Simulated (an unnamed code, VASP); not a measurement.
# CsSrF3 in two plane-wave programs, part 3 of 3

Aim: how closely do two programs agree when they are given the same cell, functional and k mesh? The cell is taken from a series of runs on this material, whose earlier steps may have relaxed, scaled, displaced or heated it; both programs get it as it stands.

VASP 6.6.1 and the unnamed code.

So far: The starting structure; VASP: zone-centre phonons, PBEsol.

**3. The unnamed code: zone-centre phonons, PBEsol**

Level of this step: the unnamed code beside VASP: Kohn-Sham DFT, plane waves, PBEsol (unnamed code).

The unnamed code runs on its PAW soft_1 files.

The same cell, functional and mesh now go to the unnamed code, which takes its cutoff from its data sets.

Input file input.yaml:

```yaml
crystal:
  lattice:
    - [4.6893390374, 0.0, 0.0]
    - [0.0, 4.6893390374, 0.0]
    - [0.0, 0.0, 4.6893390374]
  atoms:
    - { symbol: Cs, position: [0.0, 0.0, 0.0] }
    - { symbol: Sr, position: [0.5, 0.5, 0.5] }
    - { symbol: F, position: [0.0, 0.5, 0.5] }
    - { symbol: F, position: [0.5, 0.0, 0.5] }
    - { symbol: F, position: [0.5, 0.5, 0.0] }
kpoints:
  mp_grid: { grid: [6, 6, 6] }
hamiltonian:
  xc: pbesol
  pseudopotentials: { kind: paw, paw: { folder: soft_1 }, xc_functional: pbe }
scf:
  occupations: { method: fixed }
output:
  eigenvalues: true
phonons:
  method: dfpt
  dielectric: true
  rigid_motions: translations
  qmesh: [2, 2, 2]
  temperatures: { t_max: 1000, t_step: 50 }
  qpath:
    path:
      - [[0.0, 0.0, 0.0], [0.0, 0.5, 0.0], [0.5, 0.5, 0.0], [0.0, 0.0, 0.0], [0.5, 0.5, 0.5], [0.0, 0.5, 0.0]]
      - [[0.5, 0.5, 0.5], [0.5, 0.5, 0.0]]
    npoints: 10
```

The run is started by

```
$ dft run input.yaml --threads 4 --pin off --max-ram 10240MiB --backend cpu --events-out ev --progress --plain --runs-dir out
```

Numbers of over 12 decimals in the logs are rounded to 6 here.

Output:

```text
Engine: dft, aarch64-unknown-linux-gnu
Pseudopotentials: kind: paw
Pseudopotential: Cs, paw, valence charge 9, recommended cutoff 420 eV (normal), soft_1/Cs.paw
Pseudopotential: Sr, paw, valence charge 10, recommended cutoff 420 eV (normal), soft_1/Sr.paw
Pseudopotential: F, paw, valence charge 7, recommended cutoff 420 eV (normal), soft_1/F.paw
Functional definition: PBEsol
  exchange = pbesol_x
  correlation = pbesol_c
Crystal: 5 atoms, lattice volume = 103.118 Å³
Basis set: ecut = 420 eV, 2007 PW (Γ), exchange–correlation on 64×64×64 points (8 copies of the dense FFT grid, shifted against one another)
Bands: 25, of which v1, the nominal top of the filled ones, is band 20 counted from 1 (19 counted from 0)
Symmetry: 48 space group operations
k-points: 80 of 216 (irreducible under 2 space group operations, time reversal used)
Non-local potential: Cs, projectors of the file, l = 0: 3, l = 1: 2, l = 2: 2, l = 3: 2
Non-local potential: Sr, projectors of the file, l = 0: 3, l = 1: 2, l = 2: 2
Non-local potential: F, projectors of the file, l = 0: 2, l = 1: 2, l = 2: 1
PAW form: soft (Blöchl's): semilocal exchange-correlation on the pseudo side does not see the compensation charge
PAW frozen core: Cs, regenerated for the run's functional, and the local potential with it (the file was generated under x = pbe(κ = 0.804, μ = 0.219515), c = pbe(β = 0.066725))
PAW frozen core: Sr, regenerated for the run's functional, and the local potential with it (the file was generated under x = pbe(κ = 0.804, μ = 0.219515), c = pbe(β = 0.066725))
PAW frozen core: F, regenerated for the run's functional, and the local potential with it (the file was generated under x = pbe(κ = 0.804, μ = 0.219515), c = pbe(β = 0.066725))
PAW one-centre angular grid: Cs, 194 points (default); XC on 64 Gauss nodes
PAW one-centre angular grid: Sr, 110 points (default); XC on 64 Gauss nodes
PAW one-centre angular grid: F, 110 points (default); XC on 64 Gauss nodes
Initial density: superposition of atomic densities (chi_scale 0.1, normalization cell, long waves kept (reshape's long-wave potential 0.00 eV rms))
Initial wavefunctions: pseudopotential atomic-orbital guess
Functional: x = pbesol(κ = 0.804, μ = 0.123457), c = pbesol(β = 0.046)
SCF iter   1: F=—  HF=-11494.233532 eV  |F-HF|=—  |Δ(HF+E_count)|=         —  Δρ=1.66e-1  dr2=2.40e1  ethr=3.10e-3  ⟨swp⟩=6.6  Hψ=10687  notcnv=0  defer=149
preconditioner: auto → Resta (q_TF=auto, 2.330 Å⁻¹)  ε∞=3.4  [insulator: Δε(μ)=3.396 eV  Ē_g=14.643 eV  n_scr=26 (ndim 8)  ℏωp=22.5 eV  f_vac=0.001  ε∞_Penn≈3.4]
SCF iter   2: F=—  HF=-11489.028034 eV  |F-HF|=—  |Δ(HF+E_count)|=    5.21e0  Δρ=7.43e-2  dr2=3.29e0  ethr=3.10e-3  ⟨swp⟩=4.2  Hψ=5899  notcnv=0  defer=137
SCF iter   3: F=—  HF=-11488.270472 eV  |F-HF|=—  |Δ(HF+E_count)|=   7.58e-1  Δρ=1.87e-2  dr2=4.73e-1  ethr=3.10e-3  ⟨swp⟩=2.1  Hψ=4095  notcnv=0  defer=112
SCF iter   4: F=—  HF=-11488.173953 eV  |F-HF|=—  |Δ(HF+E_count)|=   9.65e-2  Δρ=5.88e-3  dr2=3.48e-2  ethr=1.18e-3  ⟨swp⟩=2.7  Hψ=4250  notcnv=0  defer=192
SCF iter   5: F=—  HF=-11488.174291 eV  |F-HF|=—  |Δ(HF+E_count)|=   3.38e-4  Δρ=1.44e-3  dr2=1.91e-3  ethr=8.69e-5  ⟨swp⟩=3.3  Hψ=3712  notcnv=0  defer=228
SCF iter   6: F=—  HF=-11488.174437 eV  |F-HF|=—  |Δ(HF+E_count)|=   1.47e-4  Δρ=3.36e-4  dr2=1.53e-4  ethr=4.77e-6  ⟨swp⟩=2.7  Hψ=3003  notcnv=0  defer=228
SCF iter   7: F=—  HF=-11488.174457 eV  |F-HF|=—  |Δ(HF+E_count)|=   1.97e-5  Δρ=8.56e-5  dr2=9.03e-6  ethr=3.83e-7  ⟨swp⟩=2.0  Hψ=2958  notcnv=0  defer=228
SCF iter   8: F=—  HF=-11488.174464 eV  |F-HF|=—  |Δ(HF+E_count)|=   7.12e-6  Δρ=1.11e-5  dr2=8.11e-8  ethr=2.26e-8  ⟨swp⟩=2.1  Hψ=3231  notcnv=0  defer=217
SCF iter   9: F=—  HF=-11488.174456 eV  |F-HF|=—  |Δ(HF+E_count)|=   8.05e-6  Δρ=2.57e-6  dr2=7.11e-9  ethr=2.03e-10  ⟨swp⟩=2.2  Hψ=3307  notcnv=0  defer=190
SCF iter  10: F=-11488.174456 eV  HF=-11488.174456 eV  |F-HF|=3.64e-12  |Δ(HF+E_count)|=  9.95e-10  Δρ=2.51e-7  dr2=7.41e-11  ethr=1.00e-12  ⟨swp⟩=15.9  Hψ=19149  notcnv=0
SCF 1 converged in 10 iterations: F = -11488.174456 eV  dr2 = 7.41e-11
  greatest PAW one-centre occupation: 0.987 electrons in one spin orbital (limit 2), on the Sr atom at site 1 (counted from 0), in its partial waves of l = 0
DFPT response loops at Γ: preconditioner auto → none (the input reference at scf.mixing.eps_inf says where Resta's filter doesn't serve); β = 0.50; Broyden in place of MSR1
NSCF: frozen V_eff on 20 k-points
NSCF: frozen V_eff on 128 k-points
DFPT response loops at q = (0, 0, -0.5) (fractional): preconditioner auto → Resta (q_TF=auto, 2.330 Å⁻¹)  ε∞=3.1 (no band partly filled); β = 1.00, the filter's whole step (`scf.mixing.beta` (0.50) is not read by the response loops at its default; to damp them type it under 1.00, their step now; it binds the ground state too); Broyden in place of MSR1
NSCF: frozen V_eff on 128 k-points
DFPT response loops at q = (0, -0.5, -0.5) (fractional): preconditioner auto → none (the input reference at scf.mixing.eps_inf says where Resta's filter doesn't serve); β = 0.50; Broyden in place of MSR1
NSCF: frozen V_eff on 128 k-points
DFPT response loops at q = (-0.5, -0.5, -0.5) (fractional): mixed as the last ones told, above
SCF converged after 10 iterations
Free energy (F): -11488.174456 eV
Harris-Foulkes:  -11488.174456 eV  (|F-HF|=3.64e-12)
Internal energy: -11488.174456 eV  (E = F + TS)
E sigma→0 (E₀):  -11488.174456 eV
Fermi energy:    2.506898 eV
--- Per-component energies (eV) ---
  E_band       = -216.840438
  E_kinetic    = 973.952293
  E_local      = -2900.490286  (includes V_loc(G=0)·N_el)
  E_nonlocal   = 521.300900
  E_hartree    = 1024.156150
  E_xc         = -582.960749
  E_vxc        = -591.120637  (∫ρ·V_xc dr)
  E_paw        = -8211.170907  (= ΣΔE_a)
  E_vpaw       = -268.797350  (= ΣTr[D̂ρ^β])
  E_aug_tail   = 0.002064  (compensation charges beyond the density's cutoff)
  E_ewald      = -2313.369761
  E_core_change = 0.405840  (= ΣΔE_core)
  E_smearing   = -0.000000  (= −TS)
  E_closure    = 0.000000  (closes the sum)
  Σ components = -11488.174456   (vs F -11488.174456, Δ=0.00e0)
--- Band table (eV; the first three rows and the last of 80) ---
  k-point 0: bands = [... 16 lower, 2.1933, 2.5069, 2.5069, 2.5069, 8.9082, 10.1937, 10.1937, 11.1763, ... 1 higher]
  k-point 1: bands = [... 16 lower, 2.1492, 2.1674, 2.5048, 2.5048, 9.2949, 10.3791, 10.5279, 11.3146, ... 1 higher]
  k-point 2: bands = [... 16 lower, 2.0563, 2.0563, 2.5020, 2.5020, 10.0853, 10.7982, 11.4178, 11.7012, ... 1 higher]
  k-point 79: bands = [... 16 lower, 1.8014, 2.4055, 2.4055, 2.4055, 11.0408, 11.0408, 11.0408, 13.1740, ... 1 higher]
--- Phonons (Γ-DFPT): 4 representative perturbations + reference, on 80 of 216 k-points (Σ response iterations 13) ---
  k mesh reduced under 2 symmetry operations, with k and −k counted as one. Each operation leaves every solved perturbation unchanged. A smaller set is not considered because the run solves the response to a homogeneous field
  ASR residual: 1.142e-3 → 0.000e0 eV/Å²; symmetrization residual: 1.207e-5 eV/Å²
  ASR residual per site (eV/Å²): 6.31e-5 1.14e-3 6.72e-4 6.72e-4 6.72e-4
  Γ frequencies (cm⁻¹): 0.00 0.00 0.00 32.02 32.02 32.02 42.77 42.77 42.77 111.52 111.52 111.52 372.07 372.07 372.07
  ε∞ (high-frequency dielectric tensor):
        2.320055     0.000000     0.000000
        0.000000     2.320055     0.000000
        0.000000     0.000000     2.320055
  ε⁰ (static dielectric tensor: ions relaxed, cell fixed):
       44.359519    -0.000000     0.000000
       -0.000000    44.359519    -0.000000
        0.000000    -0.000000    44.359519
  ε⁰ − ε∞ (ionic part):
       42.039465    -0.000000     0.000000
       -0.000000    42.039465    -0.000000
        0.000000    -0.000000    42.039465
  softest optical mode at Γ: 32.02 cm⁻¹; the repairs (sum rule, projections) moved no ω² at Γ by more than (3.49 cm⁻¹)²
  Born effective charges Z* (e; rows j = field, columns β = displacement):
    site 0:
         1.31259   -0.00000    0.00000
         0.00000    1.31259    0.00000
         0.00000    0.00000    1.31259
    site 1:
         2.47368    0.00000    0.00000
        -0.00000    2.47368    0.00000
         0.00000    0.00000    2.47368
    site 2:
        -1.71976   -0.00000   -0.00000
        -0.00000   -1.03326    0.00000
         0.00000    0.00000   -1.03326
    site 3:
        -1.03326    0.00000    0.00000
        -0.00000   -1.71976    0.00000
         0.00000    0.00000   -1.03326
    site 4:
        -1.03326   -0.00000   -0.00000
         0.00000   -1.03326    0.00000
         0.00000    0.00000   -1.71976
  Z* charge neutrality: 2.619e-5 e pre-enforcement
  k-mesh period / interband length: 28.1 Å / 1.07 Å = 26.34 at k = (0.0000, 0.0000, 0.0000), direct gap 6.401 eV — 14 or more, which is no proof of convergence
  optical modes at Γ without the LO–TO term, one row a degenerate level:
      ω (cm⁻¹)  modes    IR ((D/Å)²/amu)
[...]
optical modes at Γ + LO–TO along q̂ = [1.0000, 0.0000, 0.0000]:
      ω (cm⁻¹)  modes    IR ((D/Å)²/amu)
[...]
optical modes at Γ + LO–TO along q̂ = [0.0000, 1.0000, 0.0000]:
      ω (cm⁻¹)  modes    IR ((D/Å)²/amu)
[...]
432.92      1             6.3019
  optical modes at Γ + LO–TO along q̂ = [0.0000, 0.0000, 1.0000]:
      ω (cm⁻¹)  modes    IR ((D/Å)²/amu)
         32.02      2             3.8293
         42.77      3             0.0000
         76.48      1             0.1044
        111.52      2             3.3007
        175.47      1             1.6884
        372.07      2             9.0595
        432.92      1             6.3019
--- Phonons (arbitrary-q DFPT): 4 irreducible q on the 2×2×2 mesh ---
  q = [0.0000, 0.0000, 0.0000] (star 1, of the zone-centre solve; hermiticity 1.41e-6, symmetrization 1.43e-6): -0.00 0.00 0.00 32.02 32.02 32.02 42.77 42.77 42.77 111.52 111.52 111.52 372.07 372.07 372.07
  q = [0.0000, 0.0000, -0.5000] (star 3, 9 solved perturbations in 504 linear systems a pass and spin channel, the states on 64 of 216 k-point pairs; hermiticity 4.72e-7, symmetrization 1.14e-7): 32.47 32.47 38.74 38.74 66.66 68.12 81.20 81.20 98.92 98.92 130.06 240.18 371.75 371.75 423.75
  q = [0.0000, -0.5000, -0.5000] (star 3, 9 solved perturbations in 504 linear systems a pass and spin channel, the states on 64 of 216 k-point pairs; hermiticity 4.57e-7, symmetrization 8.92e-8): -69.61 15.75 15.75 36.42 77.04 87.04 87.04 87.04 87.04 183.65 200.10 200.10 371.29 374.87 447.22
  q = [-0.5000, -0.5000, -0.5000] (star 1, 4 solved perturbations in 184 linear systems a pass and spin channel, the states on 64 of 216 k-point pairs; hermiticity 4.67e-8, symmetrization 1.41e-8): -74.17 -74.17 -74.17 35.32 35.32 35.32 148.01 148.01 148.01 193.07 193.07 193.07 374.68 374.68 461.85
  sum rule: each row above includes the acoustic sum rule's correction from the zone centre's row sums; it moved no ω² by more than (3.10 cm⁻¹)²
  mesh force constants: q→R imaginary residual 7.08e-18; ASR residual 1.142e-3 → 0.000e0 eV/Å²; symmetrization residual 1.243e-14 eV/Å²
  interpolated dispersion: 63 rows × 15 modes
  density of states and harmonic sums: on the 14×14×14 q-mesh, interpolated from the force constants of a 2×2×2 supercell (with the dipole–dipole term)
  largest difference from the sums on the solved wave vectors: F 7.01e-2 eV, S 8.29e-5 and C_V 2.90e-5 eV/K
  zero-point energy: 0.136064 eV/cell   skipped modes (ω ≤ 0): 157, of them read as no rigid motion or as one in doubt: 154 (1.273e0 modes/cell left out, lowest -74.17 cm⁻¹)   left out of the sums: 8.50e-2 of the cell's modes: C_V's classical limit lies that fraction below 3 k_B per atom; for a crystal, a wire or a layer, F and S can be off by more, and a phonons.interpolated_qmesh denser along its periods is the remedy for the sampling
```

Run time: 1.8 min. Hardware: 4 threads of Arm Neoverse V1, shared host; peak memory 1.2 GiB.

Reading the cycles: dr2 is the Hartree energy of the density residual (eV), the measure of convergence; HF is the Harris–Foulkes estimate of the energy, which meets the free energy F at convergence.

**4. Differences**

Known differences besides the potentials themselves: fixed occupations in the unnamed code, narrow Gaussian smearing in VASP; VASP's run holds the zone centre alone; the cutoff is 420 eV in the unnamed code and 600 eV in VASP; the unnamed code makes its cores anew for this functional, VASP keeps those of its PBE data sets. Total energies have different zeros and are not compared.

Compared:

```csv
quantity,unnamed code,VASP,difference
ε∞ xx,2.32,2.32,+0.13 %
ε∞ yy,2.32,2.32,+0.13 %
ε∞ zz,2.32,2.32,+0.13 %
Born charge of Cs1 (mean of the diagonal) (e),1.31,1.31,0.00
Born charge of Sr2 (mean of the diagonal) (e),2.47,2.47,0.00
Born charge of F3 (mean of the diagonal) (e),-1.26,-1.26,0.00
optical mode 1 to 3 (cm⁻¹),32.0,38.5,-6.5
optical mode 4 to 6 (cm⁻¹),42.8,55.4,-12.6
optical mode 7 to 9 (cm⁻¹),111.5,111.8,-0.23 %
optical mode 10 to 12 (cm⁻¹),372.1,386.6,-3.77 %
```

Modes are paired by rising frequency, not by their patterns, so a pair may set unlike modes beside each other; they are those without the splitting of longitudinal modes.

**5. What came out**

```
r.m.s. difference of the optical zone-centre modes, each program's sorted by frequency (zone-centre phonons, PBEsol) : 10 cm⁻¹
difference in optical mode 10 to 12 (zone-centre phonons, PBEsol)                                                    : -3.8 %
```

The r.m.s. difference of the optical zone-centre modes, each program's sorted by frequency is 10 cm⁻¹ (zone-centre phonons, PBEsol). Among the rows given in per cent, the largest difference of the zone-centre phonons, PBEsol pair is in optical mode 10 to 12, -3.8 %. What causes the difference of the zone-centre phonons, PBEsol pair stays open here. How closely two codes agree says nothing of how well the functional describes the real material.

[Lines on the potential files, build, host, timing and source positions are cut from VASP's logs without a mark.]

[Logs are printed without paths, hosts, clocks, repeated set-up lines and the standing remarks that a program may print on its own settings, such as how far it seeks lower states.]

[Hosts, paths, dates, database ids (printed as entryN), source tags and the programs' standing remarks are cut or masked in the printed files.]

[VASP runs that did not converge can be left out without a line of their own.]
